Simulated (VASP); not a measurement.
# Sc3TlB (Pm-3m) in VASP: further runs

The runs below take Sc3TlB through single point, with r2SCAN.

Everything below comes from runs of VASP 6.6.1. Logs are shortened: lines on timing, memory, paths and dates and some standing lists are left out, and cuts for length are marked.

## (1) The cell of the first run

It takes space group Pm-3m (No. 221, cubic). Conventional cell: a = 4.708 Å, b = 4.708 Å, c = 4.708 Å, α = 90.00°, β = 90.00°, γ = 90.00°. Within 3.1 Å of Sc (site symmetry 4/mmm) lie 2 B at 2.35 Å. Tl (site symmetry m-3m) has 12 Sc at 3.33 Å and 8 B at 4.08 Å within 4.4 Å. B (site symmetry m-3m) has 6 Sc at 2.35 Å within 3.1 Å.

## (2) Single point, r2SCAN

Contents of POSCAR:

```
Sc3TlB
1.0
    4.7079455300      0.0000000000      0.0000000000
    0.0000000000      4.7079455300      0.0000000000
    0.0000000000      0.0000000000      4.7079455300
Sc Tl B
3 1 1
Direct
    0.0000000000      0.5000000000      0.5000000000
    0.5000000000      0.0000000000      0.5000000000
    0.5000000000      0.5000000000      0.0000000000
    0.0000000000      0.0000000000      0.0000000000
    0.5000000000      0.5000000000      0.5000000000
```

Contents of INCAR.step1:

```
PREC = Accurate
ENCUT = 520
ISMEAR = -1
SIGMA = 0.1
LREAL = F
LASPH = T
NELM = 80
NBANDS = 32
GGA = PE
ALGO = Normal
EDIFF = 1E-4
LWAVE = T
LCHARG = F
```

Contents of INCAR.step2:

```
PREC = Accurate
ENCUT = 520
EDIFF = 1E-6
ISMEAR = -1
SIGMA = 0.1
LREAL = F
LASPH = T
NELM = 80
ALGO = Normal
ISIF = 2
LWAVE = F
LCHARG = F
METAGGA = R2SCAN
LMIXTAU = T
NBANDS = 32
ISTART = 1
```

Contents of KPOINTS:

```
Automatic mesh
0
Gamma
  7 7 7
```

Potentials or basis: VASP PAW PBE potentials, release 64 (Sc_sv, Tl_d, B).

Run with:

```sh
> cat potpaw_PBE.64/Sc_sv/POTCAR potpaw_PBE.64/Tl_d/POTCAR potpaw_PBE.64/B/POTCAR > POTCAR
> cp INCAR.step1 INCAR
> mpirun -np 1 vasp_std > vasp.out
> cp INCAR.step2 INCAR
> mpirun -np 1 vasp_std > vasp.out
```

OUTCAR:

```text
PREC = Accurate
   ENCUT = 520
   EDIFF = 1E-6
   ISMEAR = -1
   LREAL = F
   LASPH = T
   NELM = 80
   ISIF = 2
   METAGGA = R2SCAN
   ISTART = 1

 ion  position               nearest neighbor table
   1  0.000  0.500  0.500-   5 2.35   5 2.35   4 3.33   2 3.33   3 3.33   4 3.33   2 3.33   4 3.33
                             4 3.33   2 3.33   3 3.33   3 3.33   3 3.33   2 3.33
   2  0.500  0.000  0.500-   5 2.35   5 2.35   4 3.33   1 3.33   3 3.33   4 3.33   1 3.33   3 3.33
                             3 3.33   3 3.33   1 3.33   4 3.33   4 3.33   1 3.33
   3  0.500  0.500  0.000-   5 2.35   5 2.35   4 3.33   1 3.33   1 3.33   2 3.33   2 3.33   2 3.33
                             4 3.33   2 3.33   1 3.33   4 3.33   1 3.33   4 3.33
   4  0.000  0.000  0.000-   1 3.33   2 3.33   3 3.33   1 3.33   2 3.33   1 3.33   3 3.33   1 3.33
                             2 3.33   3 3.33   2 3.33   3 3.33
   5  0.500  0.500  0.500-   1 2.35   2 2.35   3 2.35   3 2.35   2 2.35   1 2.35

  LATTYP: Found a simple cubic cell.
 ALAT       =     4.7079455300

  Lattice vectors:

 A1 = (   4.7079455300,   0.0000000000,   0.0000000000)
 A2 = (   0.0000000000,   4.7079455300,   0.0000000000)
 A3 = (   0.0000000000,   0.0000000000,   4.7079455300)

Analysis of symmetry for initial positions (statically):
=====================================================================
 Subroutine PRICEL returns:
 Original cell was already a primitive cell.

 Routine SETGRP: Setting up the symmetry group for a
 simple cubic supercell.

 Subroutine GETGRP returns: Found 48 space group operations
 (whereof 48 operations were pure point group operations)
 out of a pool of 48 trial point group operations.

The static configuration has the point symmetry O_h .

Analysis of symmetry for dynamics (positions and initial velocities):
=====================================================================
 Subroutine PRICEL returns:
 Original cell was already a primitive cell.

 Routine SETGRP: Setting up the symmetry group for a
 simple cubic supercell.

 Subroutine GETGRP returns: Found 48 space group operations
 (whereof 48 operations were pure point group operations)
 out of a pool of 48 trial point group operations.

The dynamic configuration has the point symmetry O_h .

 Subroutine INISYM returns: Found 48 space group operations
 (whereof 48 operations are pure point group operations),
 and found     1 'primitive' translations

----------------------------------------------------------------------------------------

                                     Primitive cell
[... 95 lines left out ...]
   NSW    =      0    number of steps for IOM
   IBRION =     -1    ionic relax: 0-MD 1-quasi-New 2-CG
   NFREE  =      0    steps in history (QN), initial steepest desc. (CG)
   ISIF   =      2    stress and relaxation
   ISYM   =      2    0-nonsym 1-usesym 2-fastsym
   POTIM  = 0.5000    time-step for ionic-motion
   TEBEG  =    0.0;   TEEND  =   0.0 temperature during run
   PSTRESS=    0.0 pullay stress
   NELECT =      49.0000    total number of electrons
   NUPDOWN=      -1.0000    fix difference up-down
   EMIN   =  10.00;   EMAX   =-10.00  energy-range for DOS
   EFERMI =   0.00;   METHOD = LEGACY
   ISMEAR =    -1;   SIGMA  =   0.10  broadening in eV -4-tet -1-fermi 0-gaus
   EFERMI_NEDOS =   21; number of points for ismear=-14 and -15
   IALGO  =     38    algorithm
   IMIX   =      4    mixing-type and parameters
     AMIX     =   0.40;   BMIX     =  1.00
     AMIX_MAG =   1.60;   BMIX_MAG =  1.00
  volume/ion in A,a.u.               =      20.87       140.84
  Fermi-wavevector in a.u.,A,eV,Ry     =   1.272454  2.404589 22.029726  1.619139
  Thomas-Fermi vector in A             =   2.405332
   LORBIT       =      0    0 simple, 1 ext, 2 COOP (PROOUT), +10 PAW based schemes
   METAGGA = R2SCAN    functional components
   LHFCALC =     F    Hartree Fock is set to
   AEXX    =    0.0000 exact exchange contribution
   IVDW    =     0    specifies the selected vdW correction
   LEPSILON=     F    determine dielectric tensor
   LRPA    =     F    only Hartree local field effects (RPA)
 non-spin polarized calculation
  energy-cutoff  :      520.00
  volume of cell :      104.35
 maximum number of plane-waves:      2849
 NGX is ok and might be reduce to    36
   NGX = 17   NGY = 17   NGZ = 17

 number of electron      48.9999986 magnetization

 Free energy of the ion-electron system (eV)
  ---------------------------------------------------
  ext. energy  EPLUGINS =         0.00000000
  ---------------------------------------------------
  free energy    TOTEN  =       -96.90538997 eV

  energy without entropy =      -96.78374581  energy(sigma->0) =      -96.84456789

 E-fermi :   4.4609     XC(G=0): -11.0348

 val. band max:        4.4471973922   @ k =   0.2857   0.2857   0.0000
 cond. band min:       4.4771669383   @ k =   0.1429   0.1429   0.0000
 fundamental gap:      0.0299695460
 Fermi energy:         4.4609168990

 k-point     1 :       0.0000    0.0000    0.0000
  band No.  band energies     occupation
      1     -46.8150      2.00000
      2     -46.7651      2.00000
      3     -46.7651      2.00000
      4     -24.5927      2.00000
      5     -24.5927      2.00000
      6     -24.5927      2.00000
[... 689 lines left out ...]
     31       6.6123      0.00000
     32       7.7021      0.00000

------------------------ aborting loop because EDIFF is reached ----------------------------------------

  FORCE on cell =-STRESS in cart. coord.  units (eV):
  Direction    XX          YY          ZZ          XY          YZ          ZX
  --------------------------------------------------------------------------------------
  -------------------------------------------------------------------------------------
  Total       -0.8728367     -0.8728367     -0.8728367     -0.0000000      0.0000000     -0.0000000
  in kB      -13.4013734    -13.4013734    -13.4013734     -0.0000000      0.0000000     -0.0000000
  external PRESSURE =     -13.4013734 kB  Pullay stress =       0.0000000 kB

 VOLUME and BASIS-vectors are now :
 -----------------------------------------------------------------------------
  energy-cutoff  :      520.00
  volume of cell :      104.35
      direct lattice vectors                 reciprocal lattice vectors
     4.707945530  0.000000000  0.000000000     0.212406875  0.000000000  0.000000000
     0.000000000  4.707945530  0.000000000     0.000000000  0.212406875  0.000000000
     0.000000000  0.000000000  4.707945530     0.000000000  0.000000000  0.212406875

 POSITION                                       TOTAL-FORCE (eV/Angst)
 -----------------------------------------------------------------------------------
      0.00000      2.35397      2.35397         0.000000      0.000000      0.000000
      2.35397      0.00000      2.35397         0.000000      0.000000      0.000000
      2.35397      2.35397      0.00000         0.000000      0.000000      0.000000
      0.00000      0.00000      0.00000         0.000000      0.000000      0.000000
      2.35397      2.35397      2.35397         0.000000      0.000000      0.000000
 -----------------------------------------------------------------------------------
    total drift:                                0.000000      0.000000      0.000000

  FREE ENERGIE OF THE ION-ELECTRON SYSTEM (eV)
  ---------------------------------------------------
  free  energy   TOTEN  =       -96.9053899675 eV

  energy  without entropy=      -96.7837458118  energy(sigma->0) =      -96.84456789
```

OSZICAR.step1:

```text
N       E                     dE             d eps       ncg     rms          rms(c)
DAV:   1     0.852345107264E+03    0.85235E+03   -0.21688E+04  1280   0.156E+03
DAV:   2     0.323871012947E+02   -0.81996E+03   -0.80633E+03  1784   0.648E+02
DAV:   3    -0.353834486383E+02   -0.67771E+02   -0.65462E+02  2096   0.237E+02
DAV:   4    -0.381919965547E+02   -0.28085E+01   -0.27652E+01  2072   0.470E+01
DAV:   5    -0.382486127765E+02   -0.56616E-01   -0.56559E-01  2064   0.832E+00    0.159E+01
DAV:   6    -0.297054170695E+02    0.85432E+01   -0.47972E+01  1824   0.351E+01    0.390E+00
DAV:   7    -0.295879219888E+02    0.11750E+00   -0.12330E+00  2040   0.771E+00    0.233E+00
DAV:   8    -0.295229671186E+02    0.64955E-01   -0.19068E-01  1896   0.281E+00    0.690E-01
DAV:   9    -0.295188812285E+02    0.40859E-02   -0.34214E-02  2128   0.109E+00    0.249E-01
DAV:  10    -0.295186650413E+02    0.21619E-03   -0.11102E-02  2040   0.613E-01    0.960E-02
DAV:  11    -0.295183753348E+02    0.28971E-03   -0.20041E-03  1736   0.248E-01    0.272E-02
DAV:  12    -0.295183784834E+02   -0.31486E-05   -0.11531E-04  1256   0.102E-01
   1 F= -.29518378E+02 E0= -.29445963E+02  d E =-.144831E+00
```

Wall time 1.7 min (1 thread of Intel Xeon 6975P-C (Granite Rapids), shared host); peak memory 0.25 GiB.

Results:

```
Free energy            : -96.9054 eV
Pressure               : -1.3 GPa
Band gap on the k mesh : zero (an odd number of electrons rules out a gap without spin polarisation)
```

Caveat: the PAW data sets were made with another functional, which shifts forces and pressure a little; spin-orbit coupling is left out, which moves the levels of the heavy elements.

## (3) Single point, r2SCAN

This run uses another cell than the first one, of 21.28 Å³/atom.

POSCAR, as its differences from that of step 2:

```diff
@@ -2,5 +2,5 @@
 1.0
-    4.7079455300      0.0000000000      0.0000000000
-    0.0000000000      4.7079455300      0.0000000000
-    0.0000000000      0.0000000000      4.7079455300
+    4.7385174700      0.0000000000      0.0000000000
+    0.0000000000      4.7385174700      0.0000000000
+    0.0000000000      0.0000000000      4.7385174700
 Sc Tl B
```

INCAR.step1, as its differences from that of step 2:

```diff
@@ -6,3 +6,3 @@
 LASPH = T
-NELM = 80
+NELM = 100
 NBANDS = 32
```

INCAR.step2, as its differences from that of step 2:

```diff
@@ -2,3 +2,3 @@
 ENCUT = 520
-EDIFF = 1E-6
+EDIFF = 1E-7
 ISMEAR = -1
@@ -7,3 +7,3 @@
 LASPH = T
-NELM = 80
+NELM = 100
 ALGO = Normal
```

KPOINTS is that of step 2.

Potentials or basis: VASP PAW PBE potentials, release 64 (Sc_sv, Tl_d, B).

Run with:

```sh
> cat potpaw_PBE.64/Sc_sv/POTCAR potpaw_PBE.64/Tl_d/POTCAR potpaw_PBE.64/B/POTCAR > POTCAR
> cp INCAR.step1 INCAR
> mpirun -np 1 vasp_std > vasp.out
> cp INCAR.step2 INCAR
> mpirun -np 1 vasp_std > vasp.out
```

Run time: 1.9 min. Hardware: 1 thread of Intel Xeon 6975P-C (Granite Rapids), shared host; peak memory 0.25 GiB.

It converged, with:

```
Free energy            : -96.8801 eV
Pressure               : -2.8 GPa
Band gap on the k mesh : zero (an odd number of electrons rules out a gap without spin polarisation)
```

Levels at points of the mesh, in eV from the Fermi level:
| k point | band 23 | band 24 | band 25 | band 26 | band 27 | band 28 |
| --- | --- | --- | --- | --- | --- | --- |
| (0.00, 0.00, 0.00) | 0.27 | 0.27 | 0.50 | 0.50 | 0.50 | 2.85 |

Caveat: the PAW data sets were made with another functional, which shifts forces and pressure a little; spin-orbit coupling is left out, which moves the levels of the heavy elements.

## (4) Single point, r2SCAN

This run uses another cell than the first one, of 21.69 Å³/atom.

POSCAR, as its differences from that of step 3:

```diff
@@ -2,5 +2,5 @@
 1.0
-    4.7385174700      0.0000000000      0.0000000000
-    0.0000000000      4.7385174700      0.0000000000
-    0.0000000000      0.0000000000      4.7385174700
+    4.7686999200      0.0000000000      0.0000000000
+    0.0000000000      4.7686999200      0.0000000000
+    0.0000000000      0.0000000000      4.7686999200
 Sc Tl B
```

Contents of INCAR.step1:

```
ALGO     = Normal         # electronic algorithm
EDIFF    = 1E-4           # SCF threshold, eV
ENCUT    = 520            # plane-wave cutoff, eV
GGA      = PE             # functional
ISMEAR   = -1             # smearing method
LASPH    = True           # aspherical terms in the spheres
LCHARG   = False          # write CHGCAR
LREAL    = False          # projectors in reciprocal space
LWAVE    = True           # write WAVECAR
NBANDS   = 32             # bands
NELM     = 80             # most SCF steps
PREC     = Accurate       # precision mode
SIGMA    = 0.1            # smearing width, eV
```

Contents of INCAR.step2:

```
ALGO     = Normal         # electronic algorithm
EDIFF    = 1E-7           # SCF threshold, eV
ENCUT    = 520            # plane-wave cutoff, eV
ISIF     = 2              # what is computed and relaxed
ISMEAR   = -1             # smearing method
ISTART   = 1            
LASPH    = True           # aspherical terms in the spheres
LCHARG   = False          # write CHGCAR
LMIXTAU  = True         
LREAL    = False          # projectors in reciprocal space
LWAVE    = False          # write WAVECAR
METAGGA  = R2SCAN         # meta-GGA
NBANDS   = 32             # bands
NELM     = 80             # most SCF steps
PREC     = Accurate       # precision mode
SIGMA    = 0.1            # smearing width, eV
```

Contents of KPOINTS:

```
k-points
0
Gamma
  7 7 7
```

Potentials or basis: VASP PAW PBE potentials, release 64 (Sc_sv, Tl_d, B).

Run with:

```sh
> cat potpaw_PBE.64/Sc_sv/POTCAR potpaw_PBE.64/Tl_d/POTCAR potpaw_PBE.64/B/POTCAR > POTCAR
> cp INCAR.step1 INCAR
> mpirun -np 1 vasp_std > vasp.out
> cp INCAR.step2 INCAR
> mpirun -np 1 vasp_std > vasp.out
```

OUTCAR:

```text
EDIFF = 1E-7
   ENCUT = 520
   ISIF = 2
   ISMEAR = -1
   ISTART = 1
   LASPH = True
   LREAL = False
   METAGGA = R2SCAN
   NELM = 80
   PREC = Accurate

 ion  position               nearest neighbor table
   1  0.000  0.500  0.500-   5 2.38   5 2.38   4 3.37   2 3.37   3 3.37   4 3.37   2 3.37   4 3.37
                             4 3.37   2 3.37   3 3.37   3 3.37   3 3.37   2 3.37
   2  0.500  0.000  0.500-   5 2.38   5 2.38   4 3.37   1 3.37   3 3.37   4 3.37   1 3.37   3 3.37
                             3 3.37   3 3.37   1 3.37   4 3.37   4 3.37   1 3.37
   3  0.500  0.500  0.000-   5 2.38   5 2.38   4 3.37   1 3.37   1 3.37   2 3.37   2 3.37   2 3.37
[... 901 lines left out ...]
  -------------------------------------------------------------------------------------
  Total       -2.7298182     -2.7298182     -2.7298182      0.0000000     -0.0000000      0.0000000
  in kB      -40.3314953    -40.3314953    -40.3314953      0.0000000     -0.0000000      0.0000000
  external PRESSURE =     -40.3314953 kB  Pullay stress =       0.0000000 kB

 VOLUME and BASIS-vectors are now :
 -----------------------------------------------------------------------------
  energy-cutoff  :      520.00
  volume of cell :      108.44
      direct lattice vectors                 reciprocal lattice vectors
     4.768699920  0.000000000  0.000000000     0.209700761  0.000000000  0.000000000
     0.000000000  4.768699920  0.000000000     0.000000000  0.209700761  0.000000000
     0.000000000  0.000000000  4.768699920     0.000000000  0.000000000  0.209700761

 POSITION                                       TOTAL-FORCE (eV/Angst)
 -----------------------------------------------------------------------------------
      0.00000      2.38435      2.38435         0.000000      0.000000      0.000000
      2.38435      0.00000      2.38435         0.000000      0.000000      0.000000
      2.38435      2.38435      0.00000         0.000000      0.000000      0.000000
      0.00000      0.00000      0.00000         0.000000      0.000000      0.000000
      2.38435      2.38435      2.38435         0.000000      0.000000      0.000000
 -----------------------------------------------------------------------------------
    total drift:                                0.000000      0.000000      0.000000

  FREE ENERGIE OF THE ION-ELECTRON SYSTEM (eV)
  ---------------------------------------------------
  free  energy   TOTEN  =       -96.8375917920 eV

  energy  without entropy=      -96.7133143623  energy(sigma->0) =      -96.77545308
```

OUTCAR.step1:

```text
EDIFF = 1E-4
   ENCUT = 520
   GGA = PE
   ISMEAR = -1
   LASPH = True
   LREAL = False
[... 928 lines left out ...]
      2.38435      2.38435      0.00000         0.000000      0.000000      0.000000
      0.00000      0.00000      0.00000         0.000000      0.000000      0.000000
      2.38435      2.38435      2.38435         0.000000      0.000000      0.000000
 -----------------------------------------------------------------------------------
    total drift:                                0.000000      0.000000      0.000000

  FREE ENERGIE OF THE ION-ELECTRON SYSTEM (eV)
  ---------------------------------------------------
  free  energy   TOTEN  =       -29.4672953837 eV

  energy  without entropy=      -29.3196306468  energy(sigma->0) =      -29.39346302
```

OSZICAR.step1:

```text
N       E                     dE             d eps       ncg     rms          rms(c)
DAV:   1     0.846618935339E+03    0.84662E+03   -0.21665E+04  1280   0.156E+03
DAV:   2     0.423678945943E+02   -0.80425E+03   -0.78733E+03  1736   0.637E+02
DAV:   3    -0.349557495564E+02   -0.77324E+02   -0.74028E+02  2144   0.241E+02
DAV:   4    -0.381248150257E+02   -0.31691E+01   -0.31232E+01  2072   0.468E+01
DAV:   5    -0.381822015615E+02   -0.57387E-01   -0.57326E-01  2088   0.816E+00    0.154E+01
DAV:   6    -0.296656093724E+02    0.85166E+01   -0.48710E+01  1816   0.348E+01    0.379E+00
DAV:   7    -0.295389205745E+02    0.12669E+00   -0.12868E+00  2048   0.766E+00    0.225E+00
DAV:   8    -0.294723377519E+02    0.66583E-01   -0.20168E-01  1872   0.280E+00    0.695E-01
DAV:   9    -0.294677774169E+02    0.45603E-02   -0.36195E-02  2184   0.113E+00    0.254E-01
DAV:  10    -0.294675950229E+02    0.18239E-03   -0.11762E-02  2064   0.654E-01    0.981E-02
DAV:  11    -0.294672924951E+02    0.30253E-03   -0.21705E-03  1752   0.266E-01    0.279E-02
DAV:  12    -0.294672953837E+02   -0.28885E-05   -0.12045E-04  1256   0.103E-01
   1 F= -.29467295E+02 E0= -.29393463E+02  d E =-.147665E+00
```

It took 1.7 min on 1 thread of Intel Xeon 6975P-C (Granite Rapids), shared host; peak memory 0.25 GiB.

Results:

```yaml
Free_energy: -96.8376 eV
Pressure: -4.0 GPa
Band_gap_on_the_k_mesh: zero (an odd number of electrons rules out a gap without spin polarisation)
```

Levels at points of the mesh, in eV from the Fermi level:
```tsv
k point	band 21	band 22	band 23	band 24	band 25	band 26	band 27	band 28	band 29	band 30
(0.00, 0.00, 0.00)	-0.41	-0.41	0.25	0.25	0.50	0.50	0.50	2.78	2.78	2.78
```

Caveat: the cell stands under tension; the PAW data sets were made with another functional, which shifts forces and pressure a little; spin-orbit coupling is left out, which moves the levels of the heavy elements.

## (5) Summary

| cell | gap on the mesh (eV) | pressure (GPa) |
| --- | --- | --- |
| a = 4.708 Å, 5 atoms | none | -1.3 |
| a = 4.739 Å, 5 atoms | none | -2.8 |
| a = 4.769 Å, 5 atoms | none | -4.0 |

Alike in all rows: task single point; level r2SCAN; potentials or basis VASP PAW PBE potentials, release 64 (Sc_sv, Tl_d, B); no spin polarisation; k mesh 7 × 7 × 7; cutoff (eV) 520; smearing fermi-dirac 0.1 eV.

Caveats: the PAW data sets were made with another functional, which shifts forces and pressure a little; spin-orbit coupling is left out, which moves the levels of the heavy elements; the cell stands under tension (at least some runs).

Total energies depend on the potentials used, so only differences within one code and one set of settings carry meaning.

The gap in the log of VASP goes by the Fermi energy; the results here count the filled bands.